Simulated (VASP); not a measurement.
# HfIN (P1) in VASP: a series of runs

Runs on HfIN. Level: r2SCAN. Tasks: single point.

Program: VASP 6.6.1. These are calculated values, not measurements. Logs are shortened: lines on timing, memory, paths and dates and some standing lists are left out, and cuts for length are marked.

**1. The cell of the first run**

The typed cell holds 6 atoms: a = 10.732 Å, b = 10.732 Å, c = 10.732 Å, α = 19.84°, β = 19.84°, γ = 19.84°.

**2. Single point, r2SCAN**

Contents of POSCAR:

```
HfIN
1.0
    1.8483960000      1.0671720000     10.5174350000
   -1.8483960000      1.0671720000     10.5174350000
    0.0000000000     -2.1343440000     10.5174350000
Hf I N
2 2 2
Direct
    0.7925356802      0.7931654154      0.7950821468
    0.2107694740      0.2058711730      0.2035005756
    0.3871243731      0.3895518832      0.3928950318
    0.6082384290      0.6099826440      0.6106688607
    0.1290340544      0.1555992493      0.1308016384
    0.8682468446      0.8649337018      0.8504293357
```

Contents of INCAR.step1:

```
  ALGO = Normal
  EDIFF = 1E-4
  ENCUT = 520
  GGA = PE
  ISMEAR = -1
  LASPH = T
  LCHARG = F
  LREAL = F
  LWAVE = T
  NBANDS = 31
  NELM = 100
  PREC = Accurate
  SIGMA = 0.026
```

Contents of INCAR.step2:

```
  ALGO = Normal
  EDIFF = 1E-6
  ENCUT = 520
  ISIF = 2
  ISMEAR = -1
  ISTART = 1
  LASPH = T
  LCHARG = T
  LELF = T
  LMIXTAU = T
  LREAL = F
  LVHAR = T
  LWAVE = F
  METAGGA = R2SCAN
  NBANDS = 31
  NELM = 100
  PREC = Accurate
  SIGMA = 0.026
```

Contents of KPOINTS:

```
k-points
0
Gamma
  4 4 4
```

Potentials or basis: VASP PAW PBE potentials, release 64 (Hf_pv, I, N).

On the command line:

```sh
$ cat potpaw_PBE.64/Hf_pv/POTCAR potpaw_PBE.64/I/POTCAR potpaw_PBE.64/N/POTCAR > POTCAR
$ cp INCAR.step1 INCAR
$ mpirun -np 1 vasp_std > vasp.out
$ cp INCAR.step2 INCAR
$ mpirun -np 1 vasp_std > vasp.out
```

OUTCAR:

```text
EDIFF = 1E-6
   ENCUT = 520
   ISIF = 2
   ISMEAR = -1
   ISTART = 1
   LASPH = T
   LREAL = F
   METAGGA = R2SCAN
   NELM = 100
   PREC = Accurate

 ion  position               nearest neighbor table
   1  0.793  0.793  0.795-   5 2.11   6 2.13   5 2.19   5 2.19   3 3.08   3 3.08   3 3.08   2 3.29
                             2 3.30   2 3.31
   2  0.211  0.206  0.204-   6 2.14   5 2.15   6 2.18   6 2.18   4 3.05   4 3.06   4 3.07   1 3.29
                             1 3.30   1 3.31
   3  0.387  0.390  0.393-   1 3.08   1 3.08   1 3.08
   4  0.608  0.610  0.611-   2 3.05   2 3.06   2 3.07
   5  0.129  0.156  0.131-   1 2.11   2 2.15   1 2.19   1 2.19
   6  0.868  0.865  0.850-   1 2.13   2 2.14   2 2.18   2 2.18

  LATTYP: Found a trigonal (rhomboedric) cell.
 ALAT       =    10.7318154489
 COS(alpha) =     0.9406700903

  Lattice vectors:

 A1 = (   1.8483960000,   1.0671720000,  10.5174350000)
 A2 = (  -1.8483960000,   1.0671720000,  10.5174350000)
 A3 = (   0.0000000000,  -2.1343440000,  10.5174350000)

Analysis of symmetry for initial positions (statically):
=====================================================================
 Subroutine PRICEL returns:
 Original cell was already a primitive cell.

 Routine SETGRP: Setting up the symmetry group for a
 trigonal (rhombohedral) supercell.

 Subroutine GETGRP returns: Found  1 space group operations
 (whereof  1 operations were pure point group operations)
 out of a pool of 12 trial point group operations.

The static configuration has the point symmetry C_1 .

Analysis of symmetry for dynamics (positions and initial velocities):
=====================================================================
 Subroutine PRICEL returns:
 Original cell was already a primitive cell.

 Routine SETGRP: Setting up the symmetry group for a
 trigonal (rhombohedral) supercell.

 Subroutine GETGRP returns: Found  1 space group operations
 (whereof  1 operations were pure point group operations)
 out of a pool of 12 trial point group operations.

The dynamic configuration has the point symmetry C_1 .

 Subroutine INISYM returns: Found  1 space group operations
 (whereof  1 operations are pure point group operations),
 and found     1 'primitive' translations

----------------------------------------------------------------------------------------

                                     Primitive cell

  volume of cell :     124.4774

  direct lattice vectors                    reciprocal lattice vectors
     1.848396000  1.067172000 10.517435000     0.270504805  0.156176012  0.031693406
    -1.848396000  1.067172000 10.517435000    -0.270504805  0.156176012  0.031693406
     0.000000000 -2.134344000 10.517435000     0.000000000 -0.312352023  0.031693406

  length of vectors
    10.731815449 10.731815449 10.731815470     0.313955838  0.313955838  0.313955822

  position of ions in fractional coordinates (direct lattice)
     0.792535680  0.793165415  0.795082147
     0.210769474  0.205871173  0.203500576
     0.387124373  0.389551883  0.392895032
     0.608238429  0.609982644  0.610668861
     0.129034054  0.155599249  0.130801638
     0.868246845  0.864933702  0.850429336

  ion indices of the primitive-cell ions
   primitive index   ion index
                 1           1
                 2           2
                 3           3
                 4           4
                 5           5
                 6           6

----------------------------------------------------------------------------------------

 KPOINTS: k-points

Automatic generation of k-mesh.
 Grid dimensions read from file:
 generate k-points for:    4    4    4

 Generating k-lattice:

  Cartesian coordinates                     Fractional coordinates (reciprocal lattice)
     0.067626201  0.039044003  0.007923351     0.250000000  0.000000000  0.000000000
    -0.067626201  0.039044003  0.007923351     0.000000000  0.250000000  0.000000000
     0.000000000 -0.078088006  0.007923351     0.000000000  0.000000000  0.250000000

  Length of vectors
     0.078488960  0.078488960  0.078488956

  Shift w.r.t. Gamma in fractional coordinates (k-lattice)
     0.000000000  0.000000000  0.000000000

 Subroutine IBZKPT returns following result:
 ===========================================

 Found     36 irreducible k-points:

 Following reciprocal coordinates:
            Coordinates               Weight
  0.000000  0.000000  0.000000      1.000000
  0.250000 -0.000000  0.000000      2.000000
 -0.000000  0.250000  0.000000      2.000000
  0.000000  0.000000  0.250000      2.000000
  0.500000 -0.000000  0.000000      1.000000
 -0.000000  0.500000  0.000000      1.000000
[... 16 lines left out ...]
  0.250000  0.250000  0.250000      2.000000
  0.500000  0.250000  0.250000      2.000000
 [... further k-points ...]
   k-points           NKPTS =     36   k-points in BZ     NKDIM =     36   number of bands    NBANDS=     31
[... 51 lines left out ...]
 maximum number of plane-waves:      3374
   NGX = 39   NGY = 39   NGZ = 39

 number of electron      44.0000001 magnetization

 Free energy of the ion-electron system (eV)
  ---------------------------------------------------
  ext. energy  EPLUGINS =         0.00000000
  ---------------------------------------------------
  free energy    TOTEN  =      -167.46033417 eV

  energy without entropy =     -167.46033417  energy(sigma->0) =     -167.46033417

 E-fermi :   5.6549     XC(G=0): -10.6406

 val. band max:        5.1053002820   @ k =   0.5000   0.5000   0.5000
 cond. band min:       6.6621407474   @ k =   0.0000  -0.2500   0.2500
 fundamental gap:      1.5568404654
 Fermi energy:         5.6549175212

 k-point     1 :       0.0000    0.0000    0.0000
  band No.  band energies     occupation
      1     -27.1771      2.00000
      2     -26.9638      2.00000
      3     -26.9560      2.00000
      4     -26.8647      2.00000
      5     -26.8524      2.00000
      6     -26.8497      2.00000
[... 23 lines left out ...]
     30      12.4792      0.00000
     31      12.5587      0.00000

 k-point     2 :       0.2500   -0.0000    0.0000
  band No.  band energies     occupation
      1     -27.1751      2.00000
      2     -27.0887      2.00000
      3     -26.9858      2.00000
      4     -26.9289      2.00000
      5     -26.8709      2.00000
      6     -26.8449      2.00000
[... 23 lines left out ...]
     30      10.8665      0.00000
     31      11.2348      0.00000

 k-point     3 :      -0.0000    0.2500    0.0000
  band No.  band energies     occupation
      1     -27.1754      2.00000
      2     -27.0868      2.00000
      3     -26.9877      2.00000
      4     -26.9235      2.00000
      5     -26.8816      2.00000
      6     -26.8447      2.00000
[... 23 lines left out ...]
     30      10.9082      0.00000
     31      11.2065      0.00000

 k-point     4 :       0.0000    0.0000    0.2500
  band No.  band energies     occupation
      1     -27.1749      2.00000
      2     -27.0850      2.00000
      3     -26.9920      2.00000
      4     -26.9287      2.00000
      5     -26.8704      2.00000
      6     -26.8454      2.00000
[... 23 lines left out ...]
     30      10.8849      0.00000
     31      11.2221      0.00000

 k-point     5 :       0.5000   -0.0000    0.0000
  band No.  band energies     occupation
      1     -27.2200      2.00000
      2     -27.1855      2.00000
      3     -27.0137      2.00000
      4     -26.9370      2.00000
      5     -26.8875      2.00000
      6     -26.8751      2.00000
[... 23 lines left out ...]
     30      10.0791      0.00000
     31      10.4703      0.00000
[... 542 lines left out ...]
     30       9.9750      0.00000
     31      10.3633      0.00000

 k-point    22 :       0.0000    0.5000    0.5000
  band No.  band energies     occupation
      1     -27.2200      2.00000
      2     -27.1855      2.00000
      3     -27.0137      2.00000
      4     -26.9370      2.00000
      5     -26.8875      2.00000
      6     -26.8751      2.00000
[... 23 lines left out ...]
     30       9.9320      0.00000
     31      10.4996      0.00000

 k-point    23 :       0.2500    0.2500    0.2500
  band No.  band energies     occupation
      1     -27.1771      2.00000
      2     -26.9638      2.00000
      3     -26.9560      2.00000
      4     -26.8647      2.00000
      5     -26.8524      2.00000
      6     -26.8497      2.00000
[... 23 lines left out ...]
     30      12.0371      0.00000
     31      12.5486      0.00000

 k-point    24 :       0.5000    0.2500    0.2500
  band No.  band energies     occupation
      1     -27.1751      2.00000
      2     -27.0887      2.00000
      3     -26.9858      2.00000
      4     -26.9289      2.00000
      5     -26.8709      2.00000
      6     -26.8449      2.00000
[... 23 lines left out ...]
     30      10.7783      0.00000
     31      11.2567      0.00000

 [... further k-points ...]
[... 5 lines left out ...]
  --------------------------------------------------------------------------------------
  -------------------------------------------------------------------------------------
  Total        0.0024067      0.0498788     -0.6582216     -0.4206288     -0.1349581     -0.2167490
  in kB        0.0309774      0.6420020     -8.4721215     -5.4140101     -1.7370762     -2.7898268
  external PRESSURE =      -2.5997140 kB  Pullay stress =       0.0000000 kB

 VOLUME and BASIS-vectors are now :
 -----------------------------------------------------------------------------
  energy-cutoff  :      520.00
  volume of cell :      124.48
      direct lattice vectors                 reciprocal lattice vectors
     1.848396000  1.067172000 10.517435000     0.270504805  0.156176012  0.031693406
    -1.848396000  1.067172000 10.517435000    -0.270504805  0.156176012  0.031693406
     0.000000000 -2.134344000 10.517435000     0.000000000 -0.312352023  0.031693406

 POSITION                                       TOTAL-FORCE (eV/Angst)
 -----------------------------------------------------------------------------------
     -0.00116     -0.00476     25.03973        -0.382281      0.321885     -0.274477
      0.00905      0.01029      6.52229        -0.151176      0.186064     -0.142157
     -0.00449     -0.00973     12.30089        -0.036914      0.037962      0.206706
     -0.00322     -0.00333     19.23523         0.023152      0.050083     -0.093877
     -0.04910      0.02458      4.36931         0.676914     -0.288738      0.493885
      0.00612      0.03449     27.17295        -0.129694     -0.307257     -0.190079
 -----------------------------------------------------------------------------------
    total drift:                               -0.000017      0.000021     -0.000101

  FREE ENERGIE OF THE ION-ELECTRON SYSTEM (eV)
  ---------------------------------------------------
  free  energy   TOTEN  =      -167.4603341696 eV

  energy  without entropy=     -167.4603341696  energy(sigma->0) =     -167.46033417
```

Wall time 32 min (1 thread of Intel Xeon 6975P-C (Granite Rapids), shared host); peak memory 1.2 GiB.

Results:

```yaml
Free_energy: -167.4603 eV
Pressure: -0.3 GPa
Largest_force: 0.886 eV/Å
Band_gap_on_the_k_mesh: 1.56 eV (least direct gap 2.42 eV)
```

Forces on the atoms (eV/Å):
```
Hf  -0.382  0.322 -0.274
Hf  -0.151  0.186 -0.142
I   -0.037  0.038  0.207
I    0.023  0.050 -0.094
N    0.677 -0.289  0.494
N   -0.130 -0.307 -0.190
```

Stress tensor (GPa, compression positive):
```
 0.00 -0.54 -0.28
-0.54  0.06 -0.17
-0.28 -0.17 -0.85
```

Levels at points of the mesh, in eV from the valence-band top:
```
           k point  band 20  band 21  band 22  band 23  band 24  band 25
(0.00, 0.00, 0.00)    -0.20    -0.07    -0.06     2.36     2.52     2.57
(0.50, 0.00, 0.00)    -1.85    -1.63    -1.46     2.32     3.09     3.42
(0.00, 0.50, 0.00)    -1.94    -1.61    -1.46     2.13     3.13     3.36
(0.00, 0.00, 0.50)    -1.87    -1.61    -1.47     2.23     3.10     3.41
(0.50, 0.50, 0.00)    -1.72    -1.58    -1.39     2.30     3.05     3.51
(0.50, 0.00, 0.50)    -1.72    -1.62    -1.37     2.20     3.07     3.43
(0.00, 0.50, 0.50)    -1.72    -1.55    -1.39     2.37     3.04     3.52
(0.50, 0.50, 0.50)    -0.26     0.00     0.00     2.50     2.51     2.57
```

Caveat: the k points lie up to 0.49 Å⁻¹ apart; the atoms stand as in a frame of molecular dynamics; the PAW data sets were made with another functional, which shifts forces and pressure a little; spin-orbit coupling is left out, which moves the levels of the heavy elements.

**3. Single point, r2SCAN**

This run uses another cell than the first one, of 20.99 Å³/atom.

Contents of POSCAR:

```
HfIN
1.0
    1.8556730000      1.0713730000     10.5588380000
   -1.8556730000      1.0713730000     10.5588380000
    0.0000000000     -2.1427460000     10.5588380000
Hf I N
2 2 2
Direct
    0.7923998090      0.7932523299      0.7966034654
    0.2153265308      0.2048322250      0.1999778540
    0.3841832258      0.3905237826      0.3941046544
    0.6071537155      0.6117229472      0.6087658298
    0.1234072963      0.1635027226      0.1276673239
    0.8741210541      0.8649912128      0.8447907156
```

Contents of INCAR.step1:

```
PREC = Accurate ; ENCUT = 520
ISMEAR = -1 ; SIGMA = 0.026
LREAL = F ; LASPH = T
NELM = 100 ; NBANDS = 31
GGA = PE ; ALGO = Normal
EDIFF = 1E-4 ; LWAVE = T
LCHARG = F
```

Contents of INCAR.step2:

```
PREC = Accurate ; ENCUT = 520
EDIFF = 1E-6 ; ISMEAR = -1
SIGMA = 0.026 ; LREAL = F
LASPH = T ; NELM = 100
ALGO = Normal ; ISIF = 2
LWAVE = F ; LCHARG = F
METAGGA = R2SCAN ; LMIXTAU = T
NBANDS = 31 ; ISTART = 1
```

Contents of KPOINTS:

```
regular mesh
0
Gamma
  4 4 4
```

Potentials or basis: VASP PAW PBE potentials, release 64 (Hf_pv, I, N).

On the command line:

```sh
$ cat potpaw_PBE.64/Hf_pv/POTCAR potpaw_PBE.64/I/POTCAR potpaw_PBE.64/N/POTCAR > POTCAR
$ cp INCAR.step1 INCAR
$ mpirun -np 1 vasp_std > vasp.out
$ cp INCAR.step2 INCAR
$ mpirun -np 1 vasp_std > vasp.out
```

It took 33 min on 1 thread of Intel Xeon 6975P-C (Granite Rapids), shared host; peak memory 1.2 GiB.

Results (log left out):

```
Free energy            : -167.4049 eV
Pressure               : -1.3 GPa
Largest force          : 1.388 eV/Å
Band gap on the k mesh : 1.39 eV (least direct gap 2.24 eV)
```

Forces in eV/Å, atoms in the order of the input:
```
Hf  -0.571  0.492 -0.607
Hf  -0.249  0.211 -0.266
I   -0.045  0.050  0.380
I    0.056  0.068 -0.105
N    1.051 -0.409  0.809
N   -0.241 -0.412 -0.212
```

Stress tensor (GPa, compression positive):
```
-1.07 -0.84 -0.52
-0.84 -0.99 -0.34
-0.52 -0.34 -1.89
```

Levels at points of the mesh, in eV from the valence-band top:
```
           k point  band 18  band 19  band 20  band 21  band 22  band 23  band 24  band 25  band 26  band 27
(0.00, 0.00, 0.00)    -0.63    -0.41    -0.35    -0.05    -0.03     2.21     2.38     2.49     3.63     3.70
(0.50, 0.00, 0.00)    -2.31    -2.00    -1.86    -1.77    -1.39     2.23     2.92     3.35     3.80     3.95
(0.00, 0.50, 0.00)    -2.29    -2.06    -2.02    -1.74    -1.40     1.93     2.97     3.26     3.80     4.15
(0.00, 0.00, 0.50)    -2.35    -2.07    -1.89    -1.75    -1.41     2.10     2.92     3.35     3.83     4.10
(0.50, 0.50, 0.00)    -2.34    -2.20    -1.81    -1.64    -1.36     2.16     2.87     3.43     3.77     4.00
(0.50, 0.00, 0.50)    -2.28    -2.24    -1.81    -1.70    -1.34     2.01     2.92     3.29     3.78     3.99
(0.00, 0.50, 0.50)    -2.32    -2.15    -1.83    -1.61    -1.35     2.26     2.88     3.43     3.80     4.02
(0.50, 0.50, 0.50)    -1.23    -0.44    -0.38    -0.01     0.00     2.35     2.38     2.49     3.61     3.64
```

Caveat: the k points lie up to 0.49 Å⁻¹ apart; the atoms stand as in a frame of molecular dynamics; the PAW data sets were made with another functional, which shifts forces and pressure a little; spin-orbit coupling is left out, which moves the levels of the heavy elements. A k mesh can miss the band edges.

**4. Single point, r2SCAN**

This run uses another cell than the first one, of 21.19 Å³/atom.

Contents of POSCAR:

```
HfIN
1.0
    1.8614870000      1.0747300000     10.5919240000
   -1.8614870000      1.0747300000     10.5919240000
    0.0000000000     -2.1494600000     10.5919240000
Hf I N
2 2 2
Direct
    0.7921483990      0.7932330157      0.7978278115
    0.2175983377      0.2049718729      0.1973983617
    0.3821271832      0.3922862657      0.3940777525
    0.6054345184      0.6141404615      0.6067448653
    0.1271149970      0.1613967298      0.1275507374
    0.8736765923      0.8623727261      0.8467193080
```

Contents of INCAR.step1:

```
  PREC = Accurate
  ENCUT = 520
  ISMEAR = -1
  SIGMA = 0.026
  LREAL = False
  LASPH = True
  NELM = 100
  NBANDS = 31
  GGA = PE
  ALGO = Normal
  EDIFF = 1E-4
  LWAVE = True
  LCHARG = False
```

Contents of INCAR.step2:

```
  PREC = Accurate
  ENCUT = 520
  EDIFF = 1E-7
  ISMEAR = -1
  SIGMA = 0.026
  LREAL = False
  LASPH = True
  NELM = 100
  ALGO = Normal
  ISIF = 2
  LWAVE = False
  LCHARG = True
  METAGGA = R2SCAN
  LMIXTAU = True
  LELF = True
  LVHAR = True
  NBANDS = 31
  ISTART = 1
```

KPOINTS is that of step 3.

On the command line:

```sh
$ cat potpaw_PBE.64/Hf_pv/POTCAR potpaw_PBE.64/I/POTCAR potpaw_PBE.64/N/POTCAR > POTCAR
$ cp INCAR.step1 INCAR
$ mpirun -np 1 vasp_std > vasp.out
$ cp INCAR.step2 INCAR
$ mpirun -np 1 vasp_std > vasp.out
```

Wall time 36 min (1 thread of Intel Xeon 6975P-C (Granite Rapids), shared host); peak memory 1.2 GiB.

It converged, with:

```
Free energy            : -167.4099 eV
Pressure               : -2.0 GPa
Largest force          : 1.181 eV/Å
Band gap on the k mesh : 1.39 eV (least direct gap 2.19 eV)
```

Forces on the atoms (eV/Å):
```
Hf  -0.449  0.494 -0.681
Hf  -0.251  0.066 -0.368
I   -0.022  0.049  0.510
I    0.079  0.057 -0.105
N    0.901 -0.415  0.642
N   -0.258 -0.251  0.002
```

Stress tensor (GPa, compression positive):
```
-1.87 -0.74 -0.55
-0.74 -1.95 -0.42
-0.55 -0.42 -2.21
```

Levels at points of the mesh, in eV from the valence-band top:
| k point | band 19 | band 20 | band 21 | band 22 | band 23 | band 24 | band 25 | band 26 |
| --- | --- | --- | --- | --- | --- | --- | --- | --- |
| (0.00, 0.00, 0.00) | -0.52 | -0.43 | -0.05 | -0.02 | 2.16 | 2.32 | 2.47 | 3.59 |
| (0.50, 0.00, 0.00) | -2.05 | -1.89 | -1.83 | -1.36 | 2.16 | 2.88 | 3.28 | 3.76 |
| (0.00, 0.50, 0.00) | -2.08 | -2.06 | -1.79 | -1.37 | 1.89 | 2.94 | 3.19 | 3.76 |
| (0.00, 0.00, 0.50) | -2.08 | -1.90 | -1.81 | -1.38 | 2.10 | 2.89 | 3.29 | 3.80 |
| (0.50, 0.50, 0.00) | -2.21 | -1.86 | -1.68 | -1.34 | 2.15 | 2.84 | 3.40 | 3.71 |
| (0.50, 0.00, 0.50) | -2.25 | -1.86 | -1.75 | -1.32 | 1.96 | 2.89 | 3.24 | 3.73 |
| (0.00, 0.50, 0.50) | -2.19 | -1.88 | -1.66 | -1.32 | 2.20 | 2.84 | 3.36 | 3.75 |
| (0.50, 0.50, 0.50) | -0.54 | -0.46 | -0.02 | 0.00 | 2.29 | 2.33 | 2.46 | 3.57 |

Caveat: the k points lie up to 0.49 Å⁻¹ apart; the atoms stand as in a frame of molecular dynamics; the PAW data sets were made with another functional, which shifts forces and pressure a little; spin-orbit coupling is left out, which moves the levels of the heavy elements. A k mesh can miss the band edges.

**5. Overview**

| cell | gap on the mesh (eV) | pressure (GPa) | largest force (eV/Å) |
| --- | --- | --- | --- |
| a = 10.732 Å, angles 19.8°, 6 atoms, atomic positions A | 1.56 | -0.3 | 0.89 |
| a = 10.774 Å, angles 19.8°, 6 atoms, atomic positions B | 1.39 | -1.3 | 1.39 |
| a = 10.808 Å, angles 19.8°, 6 atoms, atomic positions C | 1.39 | -2.0 | 1.18 |

Alike in all rows: task single point; level r2SCAN; potentials or basis VASP PAW PBE potentials, release 64 (Hf_pv, I, N); no spin polarisation; k mesh 4 × 4 × 4; cutoff (eV) 520; smearing fermi-dirac 0.026 eV.

Caveats: all runs use coarse meshes; the atoms stand as in a frame of molecular dynamics; the PAW data sets were made with another functional, which shifts forces and pressure a little; spin-orbit coupling is left out, which moves the levels of the heavy elements.

Absolute energies hang on the potentials; compare differences alone.
